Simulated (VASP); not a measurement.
# GePd (Pnma) in VASP: a series of runs, part 2 of 2

VASP 6.6.1. The steps go on from the part before.

## (3) Relaxation of cell and atoms, r2SCAN

This run uses another cell than the first one, of 16.15 Å³/atom, 1.026 times its volume.

Input file INCAR:

```
  PREC = Accurate
  ENCUT = 600
  EDIFF = 1E-7
  ISMEAR = 1
  SIGMA = 0.1
  LREAL = False
  LASPH = True
  NELM = 80
  ALGO = Normal
  ISIF = 3
  LWAVE = False
  LCHARG = False
  METAGGA = R2SCAN
  LMIXTAU = True
  IBRION = 2
  NSW = 90
  EDIFFG = -0.005
  KPAR = 4
```

Input file KPOINTS:

```
regular mesh
0
Gamma
  8 12 6
```

Input file POSCAR:

```
GePd                                    
1.0
    5.7835348323      0.0000000000      0.0000000000
    0.0000000000      3.5575840990      0.0000000000
    0.0000000000      0.0000000000      6.2812262430
  Ge              Pd            
     4     4
Direct
     0.8145508274020743    0.7500000000000000    0.5777373520181182
     0.1854491725979257    0.2500000000000000    0.4222626479818817
     0.6854491725979257    0.2500000000000000    0.0777373520181182
     0.3145508274020743    0.7500000000000000    0.9222626479818818
     0.9965075361082490    0.7500000000000000    0.1910504776149519
     0.0034924638917509    0.2500000000000000    0.8089495223850481
     0.5034924638917510    0.2500000000000000    0.6910504776149519
     0.4965075361082490    0.7500000000000000    0.3089495223850481
```

Potentials or basis: VASP PAW PBE potentials, release 64 (Ge_d, Pd).

Started as:

```console
cat potpaw_PBE.64/Ge_d/POTCAR potpaw_PBE.64/Pd/POTCAR > POTCAR
mpirun -np 4 vasp_std > vasp.out
```

OUTCAR:

```text
PREC = Accurate
   ENCUT = 600
   EDIFF = 1E-7
   ISMEAR = 1
   LREAL = False
   LASPH = True
   NELM = 80
   ISIF = 3
   METAGGA = R2SCAN
   IBRION = 2
   NSW = 90
   EDIFFG = -0.005

 ion  position               nearest neighbor table
   1  0.815  0.750  0.578-   8 2.50   6 2.54   6 2.54   7 2.63   7 2.63   5 2.65
   2  0.185  0.250  0.422-   7 2.50   5 2.54   5 2.54   8 2.63   8 2.63   6 2.65
   3  0.685  0.250  0.078-   6 2.50   8 2.54   8 2.54   5 2.63   5 2.63   7 2.65
   4  0.315  0.750  0.922-   5 2.50   7 2.54   7 2.54   6 2.63   6 2.63   8 2.65
   5  0.997  0.750  0.191-   4 2.50   2 2.54   2 2.54   3 2.63   3 2.63   1 2.65   8 2.99   8 2.99
                             6 2.99   6 2.99
   6  0.003  0.250  0.809-   3 2.50   1 2.54   1 2.54   4 2.63   4 2.63   2 2.65   7 2.99   7 2.99
                             5 2.99   5 2.99
   7  0.503  0.250  0.691-   2 2.50   4 2.54   4 2.54   1 2.63   1 2.63   3 2.65   6 2.99   6 2.99
                             8 2.99   8 2.99
   8  0.497  0.750  0.309-   1 2.50   3 2.54   3 2.54   2 2.63   2 2.63   4 2.65   5 2.99   5 2.99
                             7 2.99   7 2.99

  LATTYP: Found a simple orthorhombic cell.
 ALAT       =     3.5575840990
 B/A-ratio  =     1.6256916692
 C/A-ratio  =     1.7655875640

  Lattice vectors:

 A1 = (   0.0000000000,  -3.5575840990,   0.0000000000)
 A2 = (   5.7835348323,   0.0000000000,   0.0000000000)
 A3 = (   0.0000000000,   0.0000000000,   6.2812262430)

Analysis of symmetry for initial positions (statically):
=====================================================================
 Subroutine PRICEL returns:
 Original cell was already a primitive cell.

 Routine SETGRP: Setting up the symmetry group for a
 simple orthorhombic supercell.

 Subroutine GETGRP returns: Found  8 space group operations
 (whereof  2 operations were pure point group operations)
 out of a pool of  8 trial point group operations.

The static configuration has the point symmetry S_2 .
 The point group associated with its full space group is D_2h.

[... 155 lines left out ...]
   LRPA    =     F    only Hartree local field effects (RPA)
 conjugate gradient relaxation of ions
 non-spin polarized calculation
 Methfessel and Paxton  Order N= 1 SIGMA  =   0.10
  energy-cutoff  :      600.00
  volume of cell :      129.24
 maximum number of plane-waves:      4344
 NGX is ok and might be reduce to    48
   NGX = 23   NGY = 15   NGZ = 25

--------------------------------------- Ionic step        1  -------------------------------------------

 number of electron      95.9999974 magnetization

 Free energy of the ion-electron system (eV)
  ---------------------------------------------------
  ext. energy  EPLUGINS =         0.00000000
  ---------------------------------------------------
  free energy    TOTEN  =      -150.71585768 eV

  energy without entropy =     -150.71622179  energy(sigma->0) =     -150.71597905

------------------------ aborting loop because EDIFF is reached ----------------------------------------

  FORCE on cell =-STRESS in cart. coord.  units (eV):
  Direction    XX          YY          ZZ          XY          YZ          ZX
  --------------------------------------------------------------------------------------
  -------------------------------------------------------------------------------------
  Total       -0.0248245      0.0142847     -0.0677352      0.0000000      0.0000000      0.0000000
  in kB       -0.3077499      0.1770873     -0.8397154      0.0000000      0.0000000      0.0000000
  external PRESSURE =      -0.3234593 kB  Pullay stress =       0.0000000 kB
[... 155 lines left out ...]
--------------------------------------- Ionic step        5  -------------------------------------------

 number of electron      95.9999975 magnetization

 Free energy of the ion-electron system (eV)
  ---------------------------------------------------
  ext. energy  EPLUGINS =         0.00000000
  ---------------------------------------------------
  free energy    TOTEN  =      -150.71592786 eV

  energy without entropy =     -150.71628425  energy(sigma->0) =     -150.71604666

 E-fermi :   8.8901     XC(G=0): -13.3668

 val. band max:        8.8586368446   @ k =   0.0000   0.3333   0.0000
 cond. band min:       8.8979830879   @ k =   0.3750   0.2500   0.3333
 fundamental gap:      0.0393462433
 Fermi energy:         8.8900923199

 k-point     1 :       0.0000    0.0000    0.0000
  band No.  band energies     occupation
      1     -16.8046      2.00000
      2     -16.8003      2.00000
      3     -16.7883      2.00000
      4     -16.7855      2.00000
      5     -16.7620      2.00000
      6     -16.7539      2.00000
[... 1429 lines left out ...]
     56      13.8890      0.00000
     57      15.5058      0.00000

 [... further k-points ...]

------------------------ aborting loop because EDIFF is reached ----------------------------------------

  FORCE on cell =-STRESS in cart. coord.  units (eV):
  Direction    XX          YY          ZZ          XY          YZ          ZX
  --------------------------------------------------------------------------------------
  -------------------------------------------------------------------------------------
  Total       -0.0102483      0.0139503      0.0034129      0.0000000      0.0000000      0.0000000
  in kB       -0.1270742      0.1729771      0.0423180      0.0000000      0.0000000      0.0000000
  external PRESSURE =       0.0294070 kB  Pullay stress =       0.0000000 kB
[... 23 lines left out ...]
  FREE ENERGIE OF THE ION-ELECTRON SYSTEM (eV)
  ---------------------------------------------------
  free  energy   TOTEN  =      -150.7159278584 eV

  energy  without entropy=     -150.7162842482  energy(sigma->0) =     -150.71604666

 reached required accuracy - stopping structural energy minimisation
```

OSZICAR:

```text
N       E                     dE             d eps       ncg     rms          rms(c)
DAV:   1     0.121281554989E+04    0.12128E+04   -0.46946E+04 21567   0.483E+03
DAV:   2     0.889966877597E+02   -0.11238E+04   -0.10792E+04 15968   0.131E+03
DAV:   3    -0.148263952600E+03   -0.23726E+03   -0.22561E+03 16507   0.284E+02
[... 50 lines left out ...]
DAV:   6    -0.150715925173E+03   -0.27594E-05   -0.18827E-06 16187   0.724E-03    0.224E-03
DAV:   7    -0.150715927170E+03   -0.19976E-05   -0.55607E-07 13837   0.443E-03    0.546E-04
DAV:   8    -0.150715927628E+03   -0.45786E-06   -0.26847E-07 12913   0.320E-03    0.230E-04
DAV:   9    -0.150715927755E+03   -0.12721E-06   -0.34617E-08  8056   0.115E-03    0.138E-04
DAV:  10    -0.150715927866E+03   -0.11095E-06   -0.36423E-09  8029   0.397E-04    0.505E-05
DAV:  11    -0.150715927858E+03    0.78726E-08   -0.12109E-09  8022   0.299E-04
   5 F= -.15071593E+03 E0= -.15071605E+03  d E =-.143777E-04
```

It took 20 min on 4 MPI ranks of Intel Xeon 6975P-C (Granite Rapids), shared host; peak memory 0.97 GiB.

What came out:

| Item | Value |
| --- | --- |
| Free energy | -150.7159 eV |
| Relaxed volume | 16.15 Å³/atom |
| Relaxed cell | a = 5.783 Å, b = 3.559 Å, c = 6.277 Å, α = 90.00°, β = 90.00°, γ = 90.00° |
| Space group after relaxing (to 0.05 Å) | Pnma (No. 62) |
| Energy gained by relaxing | 0.0 meV/atom |
| Ionic steps | 5 |
| Pressure after relaxing | 0.0 GPa |
| Largest force after relaxing | 0.004 eV/Å |
| Band gap on the k mesh | none (metal or under the smearing width) |

Forces on the atoms (eV/Å):
```
Ge  -0.002  0.000  0.003
Ge   0.002  0.000 -0.003
Ge   0.002  0.000  0.003
Ge  -0.002  0.000 -0.003
Pd   0.001  0.000 -0.004
Pd  -0.001  0.000  0.004
Pd  -0.001  0.000 -0.004
Pd   0.001  0.000  0.004
```

Final structure:
```
Ge Pd
1.0
     5.78306    0.00000    0.00000
     0.00000    3.55937    0.00000
     0.00000    0.00000    6.27733
Ge Pd
4 4
Direct
  0.81471 0.75000 0.57780
  0.18529 0.25000 0.42220
  0.68529 0.25000 0.07780
  0.31471 0.75000 0.92220
  0.99661 0.75000 0.19117
  0.00339 0.25000 0.80883
  0.50339 0.25000 0.69117
  0.49661 0.75000 0.30883
```

Caveat: the PAW data sets were made with another functional, which shifts forces and pressure a little.
